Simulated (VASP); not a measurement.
# ZrTi (P4/mmm) in VASP: a series of runs, part 2 of 2

VASP 6.6.1. Earlier steps stand in the parts before.

**3. Single point, r2SCAN**

This run uses another cell than the first one, of 19.24 Å³/atom, 1.029 times its volume.

File POSCAR:

```
ZrTi
1.0
    3.0555979661      0.0000000000      0.0000000000
    0.0000000000      3.0555979661      0.0000000000
    0.0000000000      0.0000000000      4.1217706013
Zr Ti
1 1
Direct
    0.5000000000      0.5000000000      0.5000000000
    0.0000000000      0.0000000000      0.0000000000
```

File INCAR.step1:

```
SYSTEM = ZrTi
PREC     = Accurate       ! precision mode
ENCUT    = 520            ! plane-wave cutoff, eV
ISMEAR   = -1             ! smearing method
SIGMA    = 0.1            ! smearing width, eV
LREAL    = .False.        ! projectors in reciprocal space
LASPH    = .True.         ! aspherical terms in the spheres
NELM     = 80             ! most SCF steps
NBANDS   = 19             ! bands
GGA      = PE             ! functional
ALGO     = Normal         ! electronic algorithm
EDIFF    = 1E-4           ! SCF threshold, eV
LWAVE    = .True.         ! write WAVECAR
LCHARG   = .False.        ! write CHGCAR
```

File INCAR.step2:

```
SYSTEM = ZrTi
PREC     = Accurate       ! precision mode
ENCUT    = 520            ! plane-wave cutoff, eV
EDIFF    = 1E-6           ! SCF threshold, eV
ISMEAR   = -1             ! smearing method
SIGMA    = 0.1            ! smearing width, eV
LREAL    = .False.        ! projectors in reciprocal space
LASPH    = .True.         ! aspherical terms in the spheres
NELM     = 80             ! most SCF steps
ALGO     = Normal         ! electronic algorithm
ISIF     = 2              ! what is computed and relaxed
LWAVE    = .False.        ! write WAVECAR
LCHARG   = .False.        ! write CHGCAR
METAGGA  = R2SCAN         ! meta-GGA
LMIXTAU  = .True.       
NBANDS   = 19             ! bands
ISTART   = 1
```

File KPOINTS:

```
Automatic mesh
0
Gamma
  9 9 7
  0 0 0
```

Potentials or basis: VASP PAW PBE potentials, release 64 (Zr_sv, Ti_sv).

Launch:

```console
cat potpaw_PBE.64/Zr_sv/POTCAR potpaw_PBE.64/Ti_sv/POTCAR > POTCAR
cp INCAR.step1 INCAR
mpirun -np 1 vasp_std > vasp.out
cp INCAR.step2 INCAR
mpirun -np 1 vasp_std > vasp.out
```

OUTCAR:

```text
SYSTEM = ZrTi
   PREC = Accurate
   ENCUT = 520
   EDIFF = 1E-6
   ISMEAR = -1
   LREAL = .False.
   LASPH = .True.
   NELM = 80
   ISIF = 2
   METAGGA = R2SCAN
   ISTART = 1

 ion  position               nearest neighbor table
   1  0.500  0.500  0.500-   2 2.99   2 2.99   2 2.99   2 2.99   2 2.99   2 2.99   2 2.99   2 2.99

   2  0.000  0.000  0.000-   1 2.99   1 2.99   1 2.99   1 2.99   1 2.99   1 2.99   1 2.99   1 2.99

  LATTYP: Found a simple tetragonal cell.
 ALAT       =     3.0555979661
 C/A-ratio  =     1.3489243831

  Lattice vectors:

 A1 = (   3.0555979661,   0.0000000000,   0.0000000000)
 A2 = (   0.0000000000,   3.0555979661,   0.0000000000)
 A3 = (   0.0000000000,   0.0000000000,   4.1217706013)

Analysis of symmetry for initial positions (statically):
=====================================================================
 Subroutine PRICEL returns:
 Original cell was already a primitive cell.

 Routine SETGRP: Setting up the symmetry group for a
 simple tetragonal supercell.

 Subroutine GETGRP returns: Found 16 space group operations
 (whereof 16 operations were pure point group operations)
 out of a pool of 16 trial point group operations.

The static configuration has the point symmetry D_4h.

Analysis of symmetry for dynamics (positions and initial velocities):
=====================================================================
 Subroutine PRICEL returns:
 Original cell was already a primitive cell.

 Routine SETGRP: Setting up the symmetry group for a
 simple tetragonal supercell.

 Subroutine GETGRP returns: Found 16 space group operations
 (whereof 16 operations were pure point group operations)
 out of a pool of 16 trial point group operations.

The dynamic configuration has the point symmetry D_4h.

 Subroutine INISYM returns: Found 16 space group operations
 (whereof 16 operations are pure point group operations),
 and found     1 'primitive' translations

----------------------------------------------------------------------------------------

                                     Primitive cell

  volume of cell :      38.4836

  direct lattice vectors                    reciprocal lattice vectors
     3.055597966  0.000000000  0.000000000     0.327268185  0.000000000  0.000000000
     0.000000000  3.055597966  0.000000000     0.000000000  0.327268185  0.000000000
     0.000000000  0.000000000  4.121770601     0.000000000  0.000000000  0.242614181

  length of vectors
     3.055597966  3.055597966  4.121770601     0.327268185  0.327268185  0.242614181

  position of ions in fractional coordinates (direct lattice)
     0.500000000  0.500000000  0.500000000
     0.000000000  0.000000000  0.000000000

  ion indices of the primitive-cell ions
   primitive index   ion index
                 1           1
                 2           2

----------------------------------------------------------------------------------------

 KPOINTS: Automatic mesh

Automatic generation of k-mesh.
 Grid dimensions read from file:
 generate k-points for:    9    9    7

 Generating k-lattice:

  Cartesian coordinates                     Fractional coordinates (reciprocal lattice)
     0.036363132  0.000000000  0.000000000     0.111111111  0.000000000  0.000000000
     0.000000000  0.036363132  0.000000000     0.000000000  0.111111111  0.000000000
     0.000000000  0.000000000  0.034659169     0.000000000  0.000000000  0.142857143

  Length of vectors
     0.036363132  0.036363132  0.034659169

  Shift w.r.t. Gamma in fractional coordinates (k-lattice)
     0.000000000  0.000000000  0.000000000

 Subroutine IBZKPT returns following result:
 ===========================================

 Found     60 irreducible k-points:

 Following reciprocal coordinates:
            Coordinates               Weight
  0.000000  0.000000  0.000000      1.000000
  0.111111  0.000000  0.000000      4.000000
  0.222222  0.000000  0.000000      4.000000
  0.333333  0.000000  0.000000      4.000000
  0.444444  0.000000  0.000000      4.000000
  0.111111  0.111111  0.000000      4.000000
[... 16 lines left out ...]
  0.333333  0.111111  0.142857     16.000000
  0.444444  0.111111  0.142857     16.000000
 [... further k-points ...]
   k-points           NKPTS =     60   k-points in BZ     NKDIM =     60   number of bands    NBANDS=     19
   number of dos      NEDOS =    301   number of ions     NIONS =      2
   total plane-waves  NPLWV =  18432
   dimension x,y,z NGX =    24 NGY =   24 NGZ =   32
   dimension x,y,z NGXF=    48 NGYF=   48 NGZF=   64
   ions per type =               1   1
   NGX,Y,Z   is equivalent  to a cutoff of  13.06, 13.06, 12.91 a.u.
   NGXF,Y,Z  is equivalent  to a cutoff of  26.12, 26.12, 25.81 a.u.
 SYSTEM =  ZrTi
   PREC   = accura    normal or accurate (medium, high low for compatibility)
   ISTART =      1    job   : 0-new  1-cont  2-samecut
   ICHARG =      0    charge: 1-file 2-atom 10-const
   ISPIN  =      1    spin polarized calculation?
   LNONCOLLINEAR =      F non collinear calculations
   LSORBIT =      F    spin-orbit coupling
   LASPH  =      T    aspherical Exc in radial PAW
   ENCUT  =  520.0 eV  38.22 Ry    6.18 a.u.   5.68  5.68  7.66*2*pi/ulx,y,z
   NELM   =     80;   NELMIN=  2; NELMDL=  0     # of ELM steps
   EDIFF  = 0.1E-05   stopping-criterion for ELM
   LREAL  =      F    real-space projection
   EDIFFG = 0.1E-04   stopping-criterion for IOM
   NSW    =      0    number of steps for IOM
   IBRION =     -1    ionic relax: 0-MD 1-quasi-New 2-CG
   NFREE  =      0    steps in history (QN), initial steepest desc. (CG)
   ISIF   =      2    stress and relaxation
   ISYM   =      2    0-nonsym 1-usesym 2-fastsym
   POTIM  = 0.5000    time-step for ionic-motion
   TEBEG  =    0.0;   TEEND  =   0.0 temperature during run
   PSTRESS=    0.0 pullay stress
   NELECT =      24.0000    total number of electrons
   NUPDOWN=      -1.0000    fix difference up-down
   EMIN   =  10.00;   EMAX   =-10.00  energy-range for DOS
   EFERMI =   0.00;   METHOD = LEGACY
   ISMEAR =    -1;   SIGMA  =   0.10  broadening in eV -4-tet -1-fermi 0-gaus
   EFERMI_NEDOS =   21; number of points for ismear=-14 and -15
   IALGO  =     38    algorithm
   IMIX   =      4    mixing-type and parameters
     AMIX     =   0.40;   BMIX     =  1.00
     AMIX_MAG =   1.60;   BMIX_MAG =  1.00
  volume/ion in A,a.u.               =      19.24       129.85
  Fermi-wavevector in a.u.,A,eV,Ry     =   1.398685  2.643131 26.617335  1.956319
  Thomas-Fermi vector in A             =   2.521818
   LORBIT       =      0    0 simple, 1 ext, 2 COOP (PROOUT), +10 PAW based schemes
   METAGGA = R2SCAN    functional components
   LHFCALC =     F    Hartree Fock is set to
   AEXX    =    0.0000 exact exchange contribution
   IVDW    =     0    specifies the selected vdW correction
   LEPSILON=     F    determine dielectric tensor
   LRPA    =     F    only Hartree local field effects (RPA)
 non-spin polarized calculation
  energy-cutoff  :      520.00
  volume of cell :       38.48
 maximum number of plane-waves:      1049
 NGX is ok and might be reduce to    24
   NGX = 11   NGY = 11   NGZ = 15

 number of electron      24.0000007 magnetization

 Free energy of the ion-electron system (eV)
  ---------------------------------------------------
  ext. energy  EPLUGINS =         0.00000000
  ---------------------------------------------------
  free energy    TOTEN  =       -35.50116774 eV

  energy without entropy =      -35.40351901  energy(sigma->0) =      -35.45234338

 E-fermi :   9.2312     XC(G=0): -12.4371

 val. band max:        9.2248018004   @ k =   0.3333   0.1111   0.4286
 cond. band min:       9.2372894933   @ k =   0.4444   0.2222   0.0000
 fundamental gap:      0.0124876928
 Fermi energy:         9.2311553717

 k-point     1 :       0.0000    0.0000    0.0000
  band No.  band energies     occupation
      1     -49.8802      2.00000
      2     -40.7081      2.00000
      3     -25.1502      2.00000
      4     -24.9597      2.00000
      5     -24.9597      2.00000
      6     -18.0716      2.00000
[... 11 lines left out ...]
     18      14.6820      0.00000
     19      14.6825      0.00000

 k-point     2 :       0.1111    0.0000    0.0000
  band No.  band energies     occupation
      1     -49.8772      2.00000
      2     -40.6979      2.00000
      3     -25.1450      2.00000
      4     -24.9877      2.00000
      5     -24.9569      2.00000
      6     -18.0643      2.00000
[... 476 lines left out ...]
 k-point    24 :       0.4444    0.1111    0.1429
  band No.  band energies     occupation
      1     -49.8528      2.00000
      2     -40.6115      2.00000
      3     -25.1890      2.00000
      4     -25.1082      2.00000
      5     -24.9648      2.00000
      6     -18.5081      2.00000
[... 11 lines left out ...]
     18      13.5153      0.00000
     19      13.9267      0.00000

 [... further k-points ...]
[... 5 lines left out ...]
  --------------------------------------------------------------------------------------
  -------------------------------------------------------------------------------------
  Total        1.5317642      1.5317642      1.4677169      0.0000000      0.0000000      0.0000000
  in kB       63.7714438     63.7714438     61.1049839      0.0000000      0.0000000      0.0000000
  external PRESSURE =      62.8826238 kB  Pullay stress =       0.0000000 kB

 VOLUME and BASIS-vectors are now :
 -----------------------------------------------------------------------------
  energy-cutoff  :      520.00
  volume of cell :       38.48
      direct lattice vectors                 reciprocal lattice vectors
     3.055597966  0.000000000  0.000000000     0.327268185  0.000000000  0.000000000
     0.000000000  3.055597966  0.000000000     0.000000000  0.327268185  0.000000000
     0.000000000  0.000000000  4.121770601     0.000000000  0.000000000  0.242614181

 POSITION                                       TOTAL-FORCE (eV/Angst)
 -----------------------------------------------------------------------------------
      1.52780      1.52780      2.06089         0.000000      0.000000      0.000000
      0.00000      0.00000      0.00000         0.000000      0.000000      0.000000
 -----------------------------------------------------------------------------------
    total drift:                                0.000000      0.000000     -0.000000

  FREE ENERGIE OF THE ION-ELECTRON SYSTEM (eV)
  ---------------------------------------------------
  free  energy   TOTEN  =       -35.5011677438 eV

  energy  without entropy=      -35.4035190082  energy(sigma->0) =      -35.45234338
```

It took 54 s on 1 thread of Intel Xeon 6975P-C (Granite Rapids), shared host; peak memory 0.17 GiB.

Results:

```
Free energy            : -35.5012 eV
Pressure               : 6.3 GPa
Band gap on the k mesh : zero (band 12 reaches 10.19 eV, above the bottom of band 13 at 8.79 eV)
```

Levels at points of the mesh, in eV from the Fermi level:
```
           k point  band 9  band 10  band 11  band 12  band 13  band 14  band 15  band 16
(0.00, 0.00, 0.00)   -6.24    -3.11    -2.35     0.85     0.85     1.31     2.58     3.41
```

Caveat: the PAW data sets were made with another functional, which shifts forces and pressure a little.

**4. Single point, r2SCAN**

This run uses another cell than the first one, of 19.78 Å³/atom, 1.058 times its volume.

File POSCAR:

```
ZrTi
1.0
    3.0840237655      0.0000000000      0.0000000000
    0.0000000000      3.0840237655      0.0000000000
    0.0000000000      0.0000000000      4.1601148553
Zr Ti
1 1
Direct
    0.5000000000      0.5000000000      0.5000000000
    0.0000000000      0.0000000000      0.0000000000
```

File INCAR.step1:

```
ALGO = Normal
EDIFF = 1E-4
ENCUT = 520
GGA = PE
ISMEAR = -1
LASPH = True
LCHARG = False
LREAL = False
LWAVE = True
NBANDS = 19
NELM = 100
PREC = Accurate
SIGMA = 0.1
```

File INCAR.step2:

```
ALGO = Normal
EDIFF = 1E-6
ENCUT = 520
ISIF = 2
ISMEAR = -1
ISTART = 1
LASPH = True
LCHARG = False
LMIXTAU = True
LREAL = False
LWAVE = False
METAGGA = R2SCAN
NBANDS = 19
NELM = 100
PREC = Accurate
SIGMA = 0.1
```

File KPOINTS:

```
k-points
0
Gamma
  9 9 7
```

Potentials or basis: VASP PAW PBE potentials, release 64 (Zr_sv, Ti_sv).

Launch:

```console
cat potpaw_PBE.64/Zr_sv/POTCAR potpaw_PBE.64/Ti_sv/POTCAR > POTCAR
cp INCAR.step1 INCAR
mpirun -np 1 vasp_std > vasp.out
cp INCAR.step2 INCAR
mpirun -np 1 vasp_std > vasp.out
```

OUTCAR:

```text
EDIFF = 1E-6
   ENCUT = 520
   ISIF = 2
   ISMEAR = -1
   ISTART = 1
   LASPH = True
   LREAL = False
   METAGGA = R2SCAN
   NELM = 100
   PREC = Accurate

 ion  position               nearest neighbor table
   1  0.500  0.500  0.500-   2 3.01   2 3.01   2 3.01   2 3.01   2 3.01   2 3.01   2 3.01   2 3.01

   2  0.000  0.000  0.000-   1 3.01   1 3.01   1 3.01   1 3.01   1 3.01   1 3.01   1 3.01   1 3.01

  LATTYP: Found a simple tetragonal cell.
 ALAT       =     3.0840237655
 C/A-ratio  =     1.3489243831

  Lattice vectors:

[... 190 lines left out ...]
      4     -25.3381      2.00000
      5     -25.3381      2.00000
      6     -18.4446      2.00000
[... 505 lines left out ...]
      6     -18.8420      2.00000
[... 11 lines left out ...]
     18      13.0531      0.00000
     19      13.4737      0.00000

 [... further k-points ...]
[... 5 lines left out ...]
  --------------------------------------------------------------------------------------
  -------------------------------------------------------------------------------------
  Total        0.7893159      0.7893159      0.7646191      0.0000000      0.0000000      0.0000000
  in kB       31.9610241     31.9610241     30.9610001      0.0000000      0.0000000      0.0000000
  external PRESSURE =      31.6276828 kB  Pullay stress =       0.0000000 kB

 VOLUME and BASIS-vectors are now :
 -----------------------------------------------------------------------------
  energy-cutoff  :      520.00
  volume of cell :       39.57
      direct lattice vectors                 reciprocal lattice vectors
     3.084023766  0.000000000  0.000000000     0.324251717  0.000000000  0.000000000
     0.000000000  3.084023766  0.000000000     0.000000000  0.324251717  0.000000000
     0.000000000  0.000000000  4.160114855     0.000000000  0.000000000  0.240377979

 POSITION                                       TOTAL-FORCE (eV/Angst)
 -----------------------------------------------------------------------------------
      1.54201      1.54201      2.08006         0.000000      0.000000      0.000000
      0.00000      0.00000      0.00000         0.000000      0.000000      0.000000
 -----------------------------------------------------------------------------------
    total drift:                                0.000000      0.000000     -0.000000

  FREE ENERGIE OF THE ION-ELECTRON SYSTEM (eV)
  ---------------------------------------------------
  free  energy   TOTEN  =       -35.5333592560 eV

  energy  without entropy=      -35.4322935552  energy(sigma->0) =      -35.48282641
```

OUTCAR.step1:

```text
EDIFF = 1E-4
   ENCUT = 520
   GGA = PE
   ISMEAR = -1
   LASPH = True
[... 751 lines left out ...]
      1.54201      1.54201      2.08006         0.000000      0.000000      0.000000
      0.00000      0.00000      0.00000         0.000000      0.000000      0.000000
 -----------------------------------------------------------------------------------
    total drift:                                0.000000      0.000000     -0.000000

  FREE ENERGIE OF THE ION-ELECTRON SYSTEM (eV)
  ---------------------------------------------------
  free  energy   TOTEN  =       -16.2293195125 eV

  energy  without entropy=      -16.1189737565  energy(sigma->0) =      -16.17414663
```

Run time: 57 s. Hardware: 1 thread of Intel Xeon 6975P-C (Granite Rapids), shared host; peak memory 0.18 GiB.

Results:

* Free energy: -35.5334 eV
* Pressure: 3.2 GPa
* Band gap on the k mesh: zero (band 12 reaches 9.86 eV, above the bottom of band 13 at 8.50 eV)

Levels at points of the mesh, in eV from the Fermi level:
```
           k point  band 10  band 11  band 12  band 13  band 14  band 15
(0.00, 0.00, 0.00)    -2.99    -2.25     0.85     0.85     1.29     2.51
```

Caveat: the PAW data sets were made with another functional, which shifts forces and pressure a little.

**5. Summary**

| cell | gap on the mesh (eV) | pressure (GPa) |
| --- | --- | --- |
| a = 3.027, b = 3.027, c = 4.083 Å, 2 atoms | none | 9.8 |
| a = 3.056, b = 3.056, c = 4.122 Å, 2 atoms | none | 6.3 |
| a = 3.084, b = 3.084, c = 4.160 Å, 2 atoms | none | 3.2 |

Alike in all rows: task single point; level r2SCAN; potentials or basis VASP PAW PBE potentials, release 64 (Zr_sv, Ti_sv); no spin polarisation; k mesh 9 × 9 × 7; cutoff (eV) 520; smearing fermi-dirac 0.1 eV.

Caveats: the PAW data sets were made with another functional, which shifts forces and pressure a little.

Total energies depend on the potentials used, so only differences within one code and one set of settings carry meaning.
